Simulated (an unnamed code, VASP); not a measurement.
# GaSe in two plane-wave programs, part 2 of 2

Wanted: the spread between two codes on one cell, functional and k mesh. Of the first pair: The structure shown is the start of the unnamed-code relaxation below; VASP solves that cell, so the two are compared at the walk's first step.

VASP 6.6.1 and the unnamed code.

So far: The starting structure; the unnamed code: relaxation, revPBE; VASP: single point, revPBE, start cell, pair 1.

## Step 3: VASP: single point, revPBE, start cell, pair 1 (continued)

Level of this step: revPBE; plane waves and PAW (Se, Ga_d) (VASP).

Numbers of over 12 decimals in the logs are rounded to 6 here.

Parts of OUTCAR (step 3):

```text
ion  position               nearest neighbor table
   1  0.592  0.408  0.274-   4 2.40   3 2.59   3 2.59
   2  0.175  0.825  0.372-   3 2.40   4 2.59   4 2.59
   3  0.000  0.000  0.322-   2 2.40   4 2.55   1 2.59   1 2.59
   4  0.767  0.233  0.324-   1 2.40   3 2.55   2 2.59   2 2.59

  LATTYP: Found a base centered orthorhombic cell.
 ALAT       =     3.8276335318
 B/A-ratio  =     2.8554272965
 C/A-ratio  =     7.7243831611

 Subroutine GETGRP returns: Found  4 space group operations
 (whereof  2 operations were pure point group operations)

The static configuration has the point symmetry C_1h.
 The point group associated with its full space group is C_2h.

 Found     13 irreducible k-points:

   k-points           NKPTS =     13   k-points in BZ     NKDIM =     13   number of bands    NBANDS=     25

   dimension x,y,z NGX =    40 NGY =   40 NGZ =  196
   dimension x,y,z NGXF=    80 NGYF=   80 NGZF=  392

   ENCUT  =  400.0 eV  29.40 Ry    5.42 a.u.   9.44  9.44 48.21*2*pi/ulx,y,z

   NELECT =      38.0000    total number of electrons

 k-points in reciprocal lattice and weights: Automatic mesh
   0.00000000  0.00000000  0.00000000       0.028
   0.16666667  0.00000000  0.00000000       0.111
   0.33333333 -0.00000000  0.00000000       0.111
   0.50000000 -0.00000000  0.00000000       0.056
   0.16666667  0.16666667  0.00000000       0.056
   0.33333333  0.16666667  0.00000000       0.111
   0.50000000  0.16666667  0.00000000       0.111
  -0.33333333  0.16666667  0.00000000       0.111
  -0.16666667  0.16666667  0.00000000       0.056
   0.33333333  0.33333333  0.00000000       0.056
   0.50000000  0.33333333  0.00000000       0.111
  -0.33333333  0.33333333  0.00000000       0.056
   0.50000000  0.50000000  0.00000000       0.028

 dipolmoment           0.000000      0.000000      0.000003 electrons x Angstroem

 average (electrostatic) potential at core
       1 -61.7452       2 -61.7452       3 -74.3065       4 -74.3065

 E-fermi :  -3.2777

 k-point     1 :       0.0000    0.0000    0.0000
  band No.  band energies     occupation
    ...
     15      -7.4520      2.00000
     16      -5.6835      2.00000
     17      -5.6397      2.00000
     18      -4.8033      2.00000
     19      -4.4143      2.00000
     20      -2.3339      0.00000
     21      -1.8280      0.00000
     22       0.0750      0.00000
     23       0.2479      0.00000
     24       0.8753      0.00000
    ...

 k-point     2 :       0.1667    0.0000    0.0000
  band No.  band energies     occupation
    ...
     15      -7.1928      2.00000
     16      -6.6152      2.00000
     17      -5.7698      2.00000
     18      -5.1190      2.00000
     19      -4.6827      2.00000
     20      -2.0782      0.00000
     21      -1.0732      0.00000
     22      -0.9101      0.00000
     23       0.9000      0.00000
     24       1.0848      0.00000
    ...

 k-point     3 :       0.3333   -0.0000    0.0000
  band No.  band energies     occupation
    ...
     15      -7.3951      2.00000
     16      -6.5004      2.00000
     17      -6.1832      2.00000
     18      -5.6863      2.00000
     19      -4.9207      2.00000
     20      -1.9938      0.00000
     21      -1.5721      0.00000
     22      -0.1189      0.00000
     23       0.9503      0.00000
     24       1.5009      0.00000
    ...

  Total       -1.5055656      0.3773036      2.1890742      0.7515793     -0.8048711      2.2982520
  in kB       -3.9004462      0.9774748      5.6712016      1.9471051     -2.0851676      5.9540469
  external PRESSURE =       0.9160767 kB  Pullay stress =       0.0000000 kB

  energy-cutoff  :      400.00
  volume of cell :      618.44
      direct lattice vectors                 reciprocal lattice vectors
     5.790194000  0.000000000  0.000000000     0.172705785  0.216332735  0.000000000
    -4.525057000  3.612507000  0.000000000     0.000000000  0.276816073  0.000000000
     0.000000000  0.000000000 29.566108000     0.000000000  0.000000000  0.033822511

 POSITION                                       TOTAL-FORCE (eV/Angst)
 -----------------------------------------------------------------------------------
      1.58269      1.47351      8.10634        -0.797951      0.279451     -0.788847
     -2.72475      2.98202     10.98940         0.797951     -0.279451      0.788847
      0.00000      0.00000      9.52774         0.068260     -0.023905     -1.089892
      3.38300      0.84302      9.56800        -0.068260      0.023905      1.089892
 -----------------------------------------------------------------------------------
    total drift:                               -0.000274     -0.000019      0.000083

  FREE ENERGIE OF THE ION-ELECTRON SYSTEM (eV)
  ---------------------------------------------------
  free  energy   TOTEN  =       -13.5699239032 eV

  energy  without entropy=      -13.5699239023  energy(sigma->0) =      -13.56992390

 vacuum level on the upper side and lower side of the slab         1.351         1.351

 total charge
# of ion       s       p       d       tot
------------------------------------------
    1        1.466   2.355   0.027   3.848
    2        1.466   2.355   0.027   3.848
    3        0.900   0.667   9.983  11.550
    4        0.900   0.667   9.983  11.550
--------------------------------------------------
tot          4.732   6.045  20.020  30.797

[... 3 further parts left out ...]
```

## Step 4: Differences

Known differences besides the potentials themselves: the unnamed code cuts the interaction across the vacuum, VASP repeats the sheet with a dipole correction (LDIPOL); the data sets hold 58 valence electrons in the unnamed code (on its default PAW (the set named soft_2) files) and 38 in VASP; the cutoff is 420 eV in the unnamed code and 400 eV in VASP; the unnamed code makes its cores anew for this functional, VASP keeps those of its PBE data sets. Total energies have different zeros and are not compared.

Forces (eV/Å; atoms numbered as in POSCAR):

```csv
atom,"unnamed code x, y, z","VASP x, y, z"
Se1,"-0.794, 0.278, -0.766","-0.798, 0.279, -0.789"
Se2,"0.794, -0.278, 0.766","0.798, -0.279, 0.789"
Ga3,"0.082, -0.029, -1.093","0.068, -0.024, -1.090"
Ga4,"-0.082, 0.029, 1.093","-0.068, 0.024, 1.090"
```

The forces differ by 11 meV/Å r.m.s., which is 1.7 % of the r.m.s. force of 0.649 eV/Å (both taken over all components). Where the cell holds vacuum, a pressure given here is an average over it and none of the material.

## Step 5: unnamed code: relaxation, revPBE

This run makes the geometry at which the two programs are then compared.

The structure compared here is the end of the unnamed-code relaxation.

This is the run of step 2 again, met here at its other cell.

## Step 6: VASP: single point, revPBE, relaxed cell, pair 2

The same cell, functional, mesh and smearing now go to VASP, with its own data sets.

INCAR reads:

```
SYSTEM = GaSe
PREC = Accurate
ENCUT = 400
EDIFF = 1E-06
NELM = 120
ISMEAR = -1
SIGMA = 0.05
LREAL = .FALSE.
ALGO = Normal
GGA = RE
NBANDS = 25
LORBIT = 11
LWAVE = .FALSE.
LCHARG = .FALSE.
ISIF = 2
LDIPOL = .TRUE.
IDIPOL = 3
DIPOL = 0.5 0.5 0.323
LVHAR = .TRUE.
LASPH = .TRUE.
GGA_COMPAT = .FALSE.
EFERMI = MIDGAP
NELMDL = -8
```

POSCAR reads:

```
GaSe
1.0
    5.3896401247      0.1628569921      0.0000000000
   -4.1104158913      3.4898745357      0.0000000000
    0.0000000000      0.0000000000     29.5661077967
Se Ga
2 2
Direct
    0.5952623142      0.4047376858      0.2683947502
    0.1713748358      0.8286251642      0.3774710540
    0.0032741569      0.9967258431      0.3129294019
    0.7633629931      0.2366370069      0.3329364023
```

KPOINTS reads:

```
Automatic mesh
0
Gamma
6 6 1
0 0 0
```

Potentials, in the order of the species: Se and Ga_d (PBE family, release 64).

Started as:

```bash
$ mpirun -np 1 vasp_std
```

Output:

```text
[banner, memory and clock lines left out]
running    1 mpi-ranks, on    1 nodes
[...]
[... a notice as in an earlier step ...]

 LDA part: xc-table for (Slater+PW92), standard interpolation
 POSCAR, INCAR and KPOINTS ok, starting setup
[...]
entering main loop
       N       E                     dE             d eps       ncg     rms          rms(c)
DAV:   1     0.199373215990E+03    0.19937E+03   -0.13771E+04   842   0.961E+02
DAV:   2     0.111994724559E+02   -0.18817E+03   -0.18457E+03   860   0.214E+02
DAV:   3    -0.135760959826E+02   -0.24776E+02   -0.24660E+02   910   0.804E+01
DAV:   4    -0.143109608716E+02   -0.73486E+00   -0.73295E+00   892   0.146E+01
[...]
DAV:  24    -0.140260181432E+02   -0.32597E-05   -0.56998E-08   553   0.947E-04    0.191E-04
DAV:  25    -0.140260191446E+02   -0.10014E-05   -0.10070E-08   580   0.726E-04    0.831E-05
DAV:  26    -0.140260199587E+02   -0.81411E-06   -0.11994E-08   516   0.393E-04
   1 F= -.14026020E+02 E0= -.14026020E+02  d E =-.240164E-07
```

OUTCAR, selected parts (step 6):

```text
  Total       -0.0666969     -0.0641785     -0.0670948      0.0010053     -0.0017477      0.0049899
  in kB       -0.1855518     -0.1785455     -0.1866585      0.0027967     -0.0048621      0.0138820
  external PRESSURE =      -0.1835853 kB  Pullay stress =       0.0000000 kB

 POSITION                                       TOTAL-FORCE (eV/Angst)
 -----------------------------------------------------------------------------------
      1.54461      1.50943      7.93539         0.001414     -0.000495     -0.020809
     -2.48235      2.91971     11.16035        -0.001414      0.000495      0.020809
     -4.07931      3.47898      9.25210        -0.015828      0.005543      0.003850
      3.14158      0.95015      9.84363         0.015828     -0.005543     -0.003850
 -----------------------------------------------------------------------------------
    total drift:                                0.000067     -0.000019      0.000252

  FREE ENERGIE OF THE ION-ELECTRON SYSTEM (eV)
  ---------------------------------------------------
  free  energy   TOTEN  =       -14.0260199587 eV

  energy  without entropy=      -14.0260199347  energy(sigma->0) =      -14.02601995

[... 1 part as in an earlier step ...]

[... 2 further parts left out ...]
[key lines of the parts left out:]
E-fermi :  -3.0930
```

## Step 7: Differences

What differs besides the data sets and the points named for the pairs above, as far as they apply: the data sets hold 58 valence electrons in the unnamed code (on its default PAW (the set named soft_2) files) and 38 in VASP. Total energies have different zeros and are not compared.

Both answers:

```csv
quantity,unnamed code,VASP,difference
gap on the k mesh (eV),1.598,1.585,+0.013
```

The largest component of a force difference here is 25 meV/Å. A gap on the mesh is an upper bound, since the band edges may lie between its points. Where the cell holds vacuum, a pressure given here is an average over it and none of the material.

## Step 8: Results

* r.m.s. force difference (single point, revPBE, start cell, pair 1): 1.7 % of the r.m.s. force
* r.m.s. force difference (single point, revPBE, relaxed cell, pair 2): 13 meV/Å

**Reading.** The r.m.s. force difference is 13 meV/Å (single point, revPBE, relaxed cell, pair 2), beyond the 12 meV/Å picked in this series as the mark of a large difference. The data sets hold unlike numbers of valence electrons (58 in the unnamed code and 38 in VASP), so part of the differences may come from the potentials. What causes the difference of the single point, revPBE, relaxed cell, pair 2 pair stays open here. How closely two codes agree says nothing of how well the functional describes the real material.

[Lines on the potential files, build, host, timing and source positions are cut from VASP's logs without a mark.]

[Logs are printed without paths, hosts, clocks, repeated set-up lines and the standing remarks that a program may print on its own settings, such as how far it seeks lower states.]

[Hosts, paths, dates, database ids (printed as entryN), source tags and the programs' standing remarks are cut or masked in the printed files.]

[VASP runs that did not converge can be left out without a line of their own.]
